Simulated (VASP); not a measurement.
# Lattice of RbAu across functionals and dispersion corrections, part 2 of 2

Which functional gives the lattice of RbAu as experiment finds it, and is a dearer one worth its cost? The start is a cell from a database of measured crystal structures.

VASP 6.6.1, plane waves and PAW; the level of theory is named at each step.

So far. Step 2 (Relaxation with PBEsol): It ends with forces that vanish by symmetry and a pressure of -0.04 GPa. The volume lies -4.9 % from that of the database's start, which holds the thermal and zero-point expansion of its experiment. The conventional cell has a = 4.030 Å.

### 3. Relaxation with LDA

This step: LDA; plane waves and PAW (Rb_sv, Au) (VASP 6.6.1).

LDA, the lowest rung, knows the local density alone.

Input file INCAR:

```
SYSTEM = RbAu
PREC = Accurate
ENCUT = 520
EDIFF = 1E-06
NELM = 100
ISMEAR = -1
SIGMA = 0.05
LREAL = .FALSE.
ALGO = Normal
GGA = CA
NBANDS = 16
LASPH = .TRUE.
LORBIT = 11
LWAVE = .FALSE.
LCHARG = .FALSE.
KPAR = 2
IBRION = 2
NSW = 60
ISIF = 3
EDIFFG = -0.01
```

Input file POSCAR:

```
RbAu
1.0
    4.0980000000      0.0000000000      0.0000000000
    0.0000000000      4.0980000000      0.0000000000
    0.0000000000      0.0000000000      4.0980000000
Rb Au
1 1
Direct
    0.5000000000      0.5000000000      0.5000000000
    0.0000000000      0.0000000000      0.0000000000
```

Input file KPOINTS:

```
Automatic mesh
0
Gamma
6 6 6
0 0 0
```

PAW data sets: Rb_sv and Au (PBE family, release 64).

Command:

```
$ mpirun -np 2 vasp_std
```

The program printed:

```text
[banner, memory and clock lines left out]
running    2 mpi-ranks, on    1 nodes
 distrk:  each k-point on    1 cores,    2 groups
 distr:  one band on    1 cores,    1 groups

 POSCAR found type information on POSCAR RbAu
 POSCAR found :  2 types and       2 ions
 [... a notice as in an earlier step ...]

 LDA part: xc-table for (Slater(with rela. corr.)+CA(PZ))
 , standard interpolation
 POSCAR, INCAR and KPOINTS ok, starting setup
 FFT: planning ... GRIDC
 FFT: planning ... GRID_SOFT
 FFT: planning ... GRID
 WAVECAR not read
 entering main loop
       N       E                     dE             d eps       ncg     rms          rms(c)
DAV:   1     0.969565439919E+02    0.96957E+02   -0.92771E+03   640   0.109E+03
DAV:   2    -0.189548162964E+01   -0.98852E+02   -0.93550E+02   888   0.214E+02
DAV:   3    -0.584520256604E+01   -0.39497E+01   -0.39406E+01   952   0.401E+01
DAV:   4    -0.591189761641E+01   -0.66695E-01   -0.66685E-01   904   0.380E+00
DAV:   5    -0.591365643754E+01   -0.17588E-02   -0.17588E-02   912   0.437E-01    0.444E+00
DAV:   6    -0.575192036970E+01    0.16174E+00   -0.54406E-01   688   0.506E+00    0.180E+00
DAV:   7    -0.572835930791E+01    0.23561E-01   -0.22734E-02   848   0.987E-01    0.102E+00
DAV:   8    -0.572099988374E+01    0.73594E-02   -0.14966E-02   800   0.833E-01    0.204E-01
DAV:   9    -0.572099230243E+01    0.75813E-05   -0.11784E-03   744   0.202E-01    0.358E-02
DAV:  10    -0.572099893673E+01   -0.66343E-05   -0.35296E-05   920   0.403E-02    0.980E-03
DAV:  11    -0.572099950441E+01   -0.56767E-06   -0.53973E-06   816   0.146E-02
   1 F= -.57209995E+01 E0= -.57205658E+01  d E =-.572100E+01
 curvature:   0.00 expect dE= 0.000E+00 dE for cont linesearch  0.000E+00
 trial: gam= 0.00000 g(F)=  0.000E+00 g(S)=  0.655E-01 ort = 0.000E+00 (trialstep = 0.100E+01)
 search vector abs. value=  0.655E-01
 bond charge predicted
       N       E                     dE             d eps       ncg     rms          rms(c)
DAV:   1    -0.691069175521E+01   -0.11897E+01   -0.18372E+01   640   0.332E+01    0.624E+00
DAV:   2    -0.584587412647E+01    0.10648E+01   -0.47764E+00   640   0.153E+01    0.176E+00
DAV:   3    -0.578363436626E+01    0.62240E-01   -0.14452E-01   872   0.258E+00    0.767E-01
DAV:   4    -0.577215276598E+01    0.11482E-01   -0.60509E-02   936   0.119E+00    0.252E-01
DAV:   5    -0.577313925355E+01   -0.98649E-03   -0.23586E-03   784   0.365E-01    0.155E-01
DAV:   6    -0.577350627674E+01   -0.36702E-03   -0.75782E-04  1000   0.164E-01    0.363E-02
DAV:   7    -0.577350770104E+01   -0.14243E-05   -0.31208E-05   760   0.430E-02    0.158E-02
DAV:   8    -0.577350603196E+01    0.16691E-05   -0.16955E-06   720   0.994E-03    0.469E-03
DAV:   9    -0.577350610866E+01   -0.76696E-07   -0.76029E-07   464   0.728E-03
   2 F= -.57735061E+01 E0= -.57730106E+01  d E =-.525066E-01
[...]
3 F= -.57930114E+01 E0= -.57925651E+01  d E =-.720118E-01
 curvature:  -1.03 expect dE=-0.321E-03 dE for cont linesearch -0.321E-03
 ZBRENT: extrapolating
 opt :   2.0011  next Energy=    -5.793287 (dE=-0.723E-01)
 bond charge predicted
       N       E                     dE             d eps       ncg     rms          rms(c)
DAV:   1    -0.581010948304E+01   -0.17099E-01   -0.28313E-01   640   0.420E+00    0.803E-01
DAV:   2    -0.579437011642E+01    0.15739E-01   -0.57162E-02   640   0.178E+00    0.230E-01
DAV:   3    -0.579341406536E+01    0.95605E-03   -0.18927E-03   768   0.274E-01    0.132E-01
DAV:   4    -0.579325481406E+01    0.15925E-03   -0.10846E-03   928   0.151E-01    0.415E-02
DAV:   5    -0.579326783966E+01   -0.13026E-04   -0.37969E-05   768   0.486E-02    0.252E-02
DAV:   6    -0.579327110960E+01   -0.32699E-05   -0.92862E-06  1016   0.196E-02    0.391E-03
DAV:   7    -0.579327106240E+01    0.47200E-07   -0.38349E-07   392   0.421E-03
   4 F= -.57932711E+01 E0= -.57928262E+01  d E =-.722716E-01
 curvature:  -0.88 expect dE=-0.577E-05 dE for cont linesearch -0.577E-05
 trial: gam= 0.00000 g(F)=  0.245E-66 g(S)=  0.653E-05 ort =-0.654E-03 (trialstep = 0.120E+01)
 search vector abs. value=  0.653E-05
 reached required accuracy - stopping structural energy minimisation
```

Run time: 39 s. Hardware: 2 MPI ranks of AMD EPYC 7R43, shared host; peak memory 0.27 GiB.

From OUTCAR (step 3):

```text
The static configuration has the point symmetry O_h .

 Found     20 irreducible k-points:

   NELECT =      20.0000    total number of electrons

 E-fermi :   2.4057

 k-point     1 :       0.0000    0.0000    0.0000
  band No.  band energies     occupation
    ...
      6      -0.9657      2.00000
      7      -0.9657      2.00000
      8      -0.2687      2.00000
      9      -0.2687      2.00000
     10      -0.2687      2.00000
     11       7.1585      0.00000
     12       7.1585      0.00000
     13       9.3618      0.00000
     14       9.3618      0.00000
     15       9.3618      0.00000
    ...

 k-point     2 :       0.1667    0.0000    0.0000
  band No.  band energies     occupation
    ...
      6      -0.9288      2.00000
      7      -0.8095      2.00000
      8      -0.2822      2.00000
      9      -0.2822      2.00000
     10      -0.2555      2.00000
     11       6.3316      0.00000
     12       7.1027      0.00000
     13       8.6779      0.00000
     14       8.6779      0.00000
     15       9.1316      0.00000
    ...

  Total        0.0094960      0.0094960      0.0094960      0.0000000      0.0000000     -0.0000000
  in kB        0.2545581      0.2545581      0.2545581      0.0000000      0.0000000     -0.0000000
  external PRESSURE =       0.2545581 kB  Pullay stress =       0.0000000 kB

  energy-cutoff  :      520.00
  volume of cell :       59.77
      direct lattice vectors                 reciprocal lattice vectors
     3.909802850  0.000000000  0.000000000     0.255767372 -0.000000000  0.000000000
     0.000000000  3.909802850  0.000000000    -0.000000000  0.255767372 -0.000000000
    -0.000000000  0.000000000  3.909802850     0.000000000  0.000000000  0.255767372

 POSITION                                       TOTAL-FORCE (eV/Angst)
 -----------------------------------------------------------------------------------
      1.95490      1.95490      1.95490        -0.000000      0.000000      0.000000
      0.00000      0.00000      0.00000         0.000000      0.000000      0.000000
 -----------------------------------------------------------------------------------
    total drift:                                0.000000     -0.000000     -0.000000

  FREE ENERGIE OF THE ION-ELECTRON SYSTEM (eV)
  ---------------------------------------------------
  free  energy   TOTEN  =        -5.7932710624 eV

  energy  without entropy=       -5.7923813751  energy(sigma->0) =       -5.79282622

 total charge
# of ion       s       p       d       tot
------------------------------------------
    1        1.947   5.333   0.049   7.329
    2        0.822   0.034   8.798   9.654
--------------------------------------------------
tot          2.769   5.367   8.847  16.983

[... 8 parts as in an earlier step ...]

[... 5 further parts left out ...]
```

CONTCAR:

```
RbAu
   1.00000000000000
     3.9098028502654878    0.0000000000000000    0.0000000000000000
     0.0000000000000000    3.9098028502654878    0.0000000000000000
    -0.0000000000000000    0.0000000000000000    3.9098028502654878
  Rb              Au
     1     1
Direct
     0.5000000000000000    0.5000000000000000    0.5000000000000000
     0.0000000000000000    0.0000000000000000    0.0000000000000000
```

The PAW data sets were made with PBE, though LDA sets exist; this is a small mismatch. After so large a change of volume the plane waves of the start cell no longer fit, so the final stress carries a basis-set error.

Step by step:

```tsv
step	energy less that of the first step (eV)	largest force (eV/Å)	pressure (GPa)	volume (Å³)
1	0.0000	0.0000	-2.21	68.82
2	-0.0525	0.0000	-1.34	64.19
3	-0.0720	0.0000	-0.17	60.30
4	-0.0723	0.0000	0.03	59.77
```

```tsv
conventional cell, symmetrised	before	after	change
a (Å)	4.098	3.910	-4.6 %
b (Å)	4.098	3.910	-4.6 %
c (Å)	4.098	3.910	-4.6 %
volume (Å³/atom)	34.41	29.88	-13.2 %
```

The relaxed structure:

```
Rb Au
1.0
     3.90980    0.00000    0.00000
     0.00000    3.90980    0.00000
     0.00000    0.00000    3.90980
Rb Au
1 1
Cartesian
  1.9549 1.9549 1.9549
  0.0000 0.0000 0.0000
```

This step gave:

```yaml
free_energy_toten: -5.793 eV
energy_at_zero_smearing: -5.793 eV
fermi_energy: 2.406 eV
pressure: 0.02546 GPa
scf_cycles_over_all_ionic_steps: 34
```

It ends at 29.88 Å³/atom, -13.2 % from the start, with 0.03 GPa left. The conventional cell has a = 3.910 Å. That is far more than a functional's usual error.

### 4. Relaxation with PBE

This step: PBE; plane waves and PAW (Rb_sv, Au) (VASP 6.6.1).

PBE, the usual starting point, adds the gradient of the density.

Changes to INCAR since step 3:

```diff
@@ -9,3 +9,3 @@
 ALGO = Normal
-GGA = CA
+GGA = PE
 NBANDS = 16
```

POSCAR is that of step 3.

KPOINTS is that of step 3.

Command:

```
$ mpirun -np 2 vasp_std
```

The program printed:

```text
[banner, memory and clock lines left out]
running    2 mpi-ranks, on    1 nodes
[...]
LDA part: xc-table for (Slater+PW92), standard interpolation
 POSCAR, INCAR and KPOINTS ok, starting setup
[...]
entering main loop
       N       E                     dE             d eps       ncg     rms          rms(c)
DAV:   1     0.989946087197E+02    0.98995E+02   -0.93170E+03   640   0.109E+03
DAV:   2    -0.771986234951E+00   -0.99767E+02   -0.94459E+02   888   0.216E+02
DAV:   3    -0.469294161234E+01   -0.39210E+01   -0.39133E+01   952   0.399E+01
DAV:   4    -0.476424077494E+01   -0.71299E-01   -0.71288E-01   928   0.388E+00
[...]
DAV:  10    -0.468913950259E+01   -0.97822E-05   -0.28863E-05   896   0.351E-02    0.111E-02
DAV:  11    -0.468914694303E+01   -0.74404E-05   -0.10992E-05   744   0.225E-02    0.156E-03
DAV:  12    -0.468914717746E+01   -0.23443E-06   -0.31016E-07   680   0.372E-03
   1 F= -.46891472E+01 E0= -.46889056E+01  d E =-.468915E+01
[...]
2 F= -.47000387E+01 E0= -.46999006E+01  d E =-.108915E-01
 trial-energy change:   -0.010892  1 .order   -0.011252   -0.014385   -0.008119
 step:   2.2958(harm=  2.2958)  dis= 0.00000  next Energy=    -4.705659 (dE=-0.165E-01)
[...]
N       E                     dE             d eps       ncg     rms          rms(c)
DAV:   1    -0.505963531957E+01   -0.35960E+00   -0.63005E+00   640   0.195E+01    0.413E+00
DAV:   2    -0.472946988423E+01    0.33017E+00   -0.11072E+00   640   0.727E+00    0.124E+00
DAV:   3    -0.470824758977E+01    0.21222E-01   -0.41913E-02   752   0.130E+00    0.847E-01
DAV:   4    -0.470444551972E+01    0.38021E-02   -0.26925E-02   944   0.723E-01    0.193E-01
DAV:   5    -0.470449707955E+01   -0.51560E-04   -0.48306E-04   712   0.147E-01    0.164E-01
DAV:   6    -0.470466629270E+01   -0.16921E-03   -0.34290E-04   864   0.142E-01    0.474E-02
DAV:   7    -0.470466912031E+01   -0.28276E-05   -0.99805E-06   992   0.200E-02    0.309E-02
DAV:   8    -0.470466980756E+01   -0.68725E-06   -0.11769E-05   952   0.171E-02    0.908E-03
DAV:   9    -0.470466895025E+01    0.85732E-06   -0.11501E-06   632   0.810E-03
   3 F= -.47046690E+01 E0= -.47046059E+01  d E =-.155218E-01
[...]
reached required accuracy - stopping structural energy minimisation
```

The job ended after 31 s (2 MPI ranks; peak memory 0.28 GiB; 60 s of CPU time).

From OUTCAR (step 4):

```text
  Total       -0.0083743     -0.0083743     -0.0083743     -0.0000000      0.0000000      0.0000000
  in kB       -0.1812036     -0.1812036     -0.1812036     -0.0000000      0.0000000      0.0000000
  external PRESSURE =      -0.1812036 kB  Pullay stress =       0.0000000 kB

 POSITION                                       TOTAL-FORCE (eV/Angst)
 -----------------------------------------------------------------------------------
      2.09959      2.09959      2.09959         0.000000      0.000000      0.000000
      0.00000      0.00000      0.00000        -0.000000     -0.000000      0.000000
 -----------------------------------------------------------------------------------
    total drift:                                0.000000      0.000000     -0.000000

  FREE ENERGIE OF THE ION-ELECTRON SYSTEM (eV)
  ---------------------------------------------------
  free  energy   TOTEN  =        -4.7046689502 eV

  energy  without entropy=       -4.7045428790  energy(sigma->0) =       -4.70460591

[... 2 parts as in an earlier step ...]

[... 2 further parts left out ...]
[key lines of the parts left out:]
E-fermi :   1.6914
```

The gap is read on the k-mesh alone, so it is an upper bound where the band edges lie off the mesh.

Step by step:

```tsv
step	energy less that of the first step (eV)	largest force (eV/Å)	pressure (GPa)	volume (Å³)
1	0.0000	0.0000	1.04	68.82
2	-0.0109	0.0000	0.57	71.06
3	-0.0155	0.0000	-0.02	74.04
```

```tsv
conventional cell, symmetrised	before	after	change
a (Å)	4.098	4.199	+2.5 %
b (Å)	4.098	4.199	+2.5 %
c (Å)	4.098	4.199	+2.5 %
volume (Å³/atom)	34.41	37.02	+7.6 %
```

The relaxed structure:

```xyz
2
Lattice="4.1992 0.0000 0.0000 0.0000 4.1992 0.0000 0.0000 0.0000 4.1992" Properties=species:S:1:pos:R:3 pbc="T T T"
Rb    2.0996    2.0996    2.0996
Au    0.0000    0.0000    0.0000
```

It ends at 37.02 Å³/atom, +7.6 % from the start, with -0.02 GPa left. The conventional cell has a = 4.199 Å.

### 5. Relaxation with r2SCAN

This step: r2SCAN; plane waves and PAW (Rb_sv, Au) (VASP 6.6.1).

r2SCAN adds the kinetic-energy density, costs more than a GGA and is run with LASPH.

Changes to INCAR since step 4:

```diff
@@ -9,5 +9,5 @@
 ALGO = Normal
-GGA = PE
+METAGGA = R2SCAN
+LASPH = .TRUE.
 NBANDS = 16
-LASPH = .TRUE.
 LORBIT = 11
```

POSCAR is that of step 4.

KPOINTS is that of step 4.

Command:

```
$ mpirun -np 2 vasp_std
```

The program printed:

```text
[banner, memory and clock lines left out]
running    2 mpi-ranks, on    1 nodes
[...]
[... a notice as in an earlier step ...]

 LDA part: xc-table for (None), standard interpolation
 POSCAR, INCAR and KPOINTS ok, starting setup
[...]
entering main loop
       N       E                     dE             d eps       ncg     rms          rms(c)
DAV:   1     0.337976040240E+02    0.33798E+02   -0.94825E+03   640   0.112E+03
DAV:   2    -0.678141207458E+02   -0.10161E+03   -0.96103E+02   880   0.220E+02
DAV:   3    -0.721253772219E+02   -0.43113E+01   -0.42969E+01   976   0.416E+01
DAV:   4    -0.721996134578E+02   -0.74236E-01   -0.74214E-01   936   0.397E+00
[...]
DAV:  12    -0.651327901816E+02   -0.37378E-05   -0.13609E-04   768   0.881E-02    0.262E-02
DAV:  13    -0.651327828347E+02    0.73468E-05   -0.22864E-05   816   0.329E-02    0.644E-03
DAV:  14    -0.651327825478E+02    0.28697E-06   -0.19747E-06   640   0.939E-03
   1 F= -.65132783E+02 E0= -.65132761E+02  d E =-.651328E+02
[...]
reached required accuracy - stopping structural energy minimisation
```

Wall time 63 s (2 MPI ranks); peak memory 0.29 GiB; 2.1 min of CPU time.

Parts of OUTCAR (step 5):

```text
  Total        0.0148355      0.0148355      0.0148355     -0.0000000     -0.0000000      0.0000000
  in kB        0.3453789      0.3453789      0.3453789     -0.0000000     -0.0000000      0.0000000
  external PRESSURE =       0.3453789 kB  Pullay stress =       0.0000000 kB

 POSITION                                       TOTAL-FORCE (eV/Angst)
 -----------------------------------------------------------------------------------
      2.04900      2.04900      2.04900         0.000000      0.000000      0.000000
      0.00000      0.00000      0.00000         0.000000      0.000000      0.000000
 -----------------------------------------------------------------------------------
    total drift:                                0.000000      0.000000     -0.000000

  FREE ENERGIE OF THE ION-ELECTRON SYSTEM (eV)
  ---------------------------------------------------
  free  energy   TOTEN  =       -65.1327825478 eV

  energy  without entropy=      -65.1327385564  energy(sigma->0) =      -65.13276055

[... 2 parts as in an earlier step ...]

[... 2 further parts left out ...]
[key lines of the parts left out:]
E-fermi :   2.0323
```

Little changed from the start: no atom moved by 0.005 Å and no cell edge by 0.1 %.

It ends at 34.41 Å³/atom, under 0.05 % from the start, with 0.03 GPa left. The conventional cell has a = 4.098 Å.

### 6. Relaxation with PBEsol + D3(BJ)

This step: PBEsol with D3(BJ); plane waves and PAW (Rb_sv, Au) (VASP 6.6.1).

A dispersion term adds the long-range attraction that semilocal functionals lack. D3 with Becke-Johnson damping keeps a finite attraction at short range.

Changes to INCAR since step 5:

```diff
@@ -9,5 +9,6 @@
 ALGO = Normal
-METAGGA = R2SCAN
+GGA = PS
+IVDW = 12
+NBANDS = 16
 LASPH = .TRUE.
-NBANDS = 16
 LORBIT = 11
```

POSCAR is that of step 5.

KPOINTS is that of step 5.

Command:

```
$ mpirun -np 2 vasp_std
```

The program printed:

```text
[banner, memory and clock lines left out]
running    2 mpi-ranks, on    1 nodes
[...]
[... a notice as in an earlier step ...]

 LDA part: xc-table for (Slater+PW92), standard interpolation
 POSCAR, INCAR and KPOINTS ok, starting setup
[...]
entering main loop
       N       E                     dE             d eps       ncg     rms          rms(c)
[... 12 cycles as in an earlier step ...]
   1 F= -.57742645E+01 E0= -.57739070E+01  d E =-.577426E+01
[... from here on, the cycles between the ionic steps are left out ...]
   2 F= -.58323518E+01 E0= -.58318416E+01  d E =-.580874E-01
   3 F= -.58569587E+01 E0= -.58565125E+01  d E =-.826943E-01
   4 F= -.58573708E+01 E0= -.58569264E+01  d E =-.831063E-01
[...]
reached required accuracy - stopping structural energy minimisation
```

It took 39 s on 2 MPI ranks; peak memory 0.32 GiB.

Parts of OUTCAR (step 6):

```text
 Edisp (eV)   -0.73183

 Edisp (eV)   -0.74094

  Total       0.01750     0.01750     0.01750    -0.00000     0.00000    -0.00000
  in kB       0.47572     0.47572     0.47572    -0.00000     0.00000    -0.00000
  external pressure =        0.48 kB  Pullay stress =        0.00 kB

 POSITION                                       TOTAL-FORCE (eV/Angst)
 -----------------------------------------------------------------------------------
      1.94597      1.94597      1.94597        -0.000000      0.000000      0.000000
      0.00000      0.00000      0.00000         0.000000     -0.000000      0.000000
 -----------------------------------------------------------------------------------
    total drift:                                0.000000     -0.000000     -0.000000

  FREE ENERGIE OF THE ION-ELECTRON SYSTEM (eV)
  ---------------------------------------------------
  free  energy   TOTEN  =        -5.8573708012 eV

  energy  without entropy=       -5.8564820460  energy(sigma->0) =       -5.85692642

[... 2 parts as in an earlier step ...]

[... 2 further parts left out ...]
[key lines of the parts left out:]
E-fermi :   2.7298
```

Dispersion corrections of this kind ignore metallic screening and tend to overbind metals.

It ends at 29.48 Å³/atom, -14.3 % from the start, with 0.05 GPa left. The conventional cell has a = 3.892 Å. That is far more than a functional's usual error. Against plain PBEsol, the dispersion term moves a by -3.4 %.

### 7. The cells as a table

This step: relaxed cells at several levels; plane waves and PAW (VASP 6.6.1).

No new run; the numbers come from the runs before.

Lengths are those of the conventional cell; cost is the wall time of each run, as given at its step, times its ranks, without the set-up around it. Results by level, by row:

```tsv
level	volume (Å³/atom)	change from the start (%)	a (Å)	cost (core minutes)
PBEsol	32.72	-4.9	4.03	1.13
LDA	29.88	-13.2	3.91	1.3
PBE	37.02	7.6	4.199	1.03
r2SCAN	34.41	0	4.098	2.1
PBEsol + D3(BJ)	29.48	-14.3	3.892	1.3
```

### 8. Outcome

- volume, PBEsol: 32.72 Å³/atom
- volume, LDA: 29.88 Å³/atom
- volume, PBE: 37.02 Å³/atom
- volume, r2SCAN: 34.41 Å³/atom
- volume, PBEsol + D3(BJ): 29.48 Å³/atom

For RbAu the levels give volumes between 29.48 Å³/atom (PBEsol + D3(BJ)) and 37.02 Å³/atom (PBE), a spread of 25.6 %, while the cost of the finished runs spans a factor of 2.0. Against the volume of the start, a cell from experiment, r2SCAN comes nearest (under 0.05 %) and PBEsol + D3(BJ) lies farthest (-14.3 %); thermal expansion is in that cell alone. Within 2 % of it: r2SCAN. The costs hold the number of ionic steps as well as the price of the functional. Adding D3(BJ) to PBEsol changes the volume by -9.9 % (a by -3.4 %). Within 0.02 Å all end in space group Pm-3m; the runs can't lower the symmetry of the start. The k-sampling is coarse for a metal, so the Fermi level, pressures and the shape of the cell carry errors. Spin-orbit coupling is left out. Each is a single relaxation on the plane waves of the start cell, so larger changes of volume carry a basis-set error that was not tested here. Zero-point and thermal expansion are not included.

[Lines on the potential files, build, host, timing and source positions are cut from VASP's logs without a mark.]

[Logs are printed without paths, hosts, clocks, repeated set-up lines and the standing remarks that a program may print on its own settings, such as how far it seeks lower states.]

[Hosts, paths, dates, database ids (printed as entryN), source tags and the programs' standing remarks are cut or masked in the printed files.]

[A measured line is paired with the nearest computed mode of its activity, which favours agreement.]

[In band tables of VASP the shares of atoms and orbitals are scaled to a sum of 1 inside the atoms' spheres.]
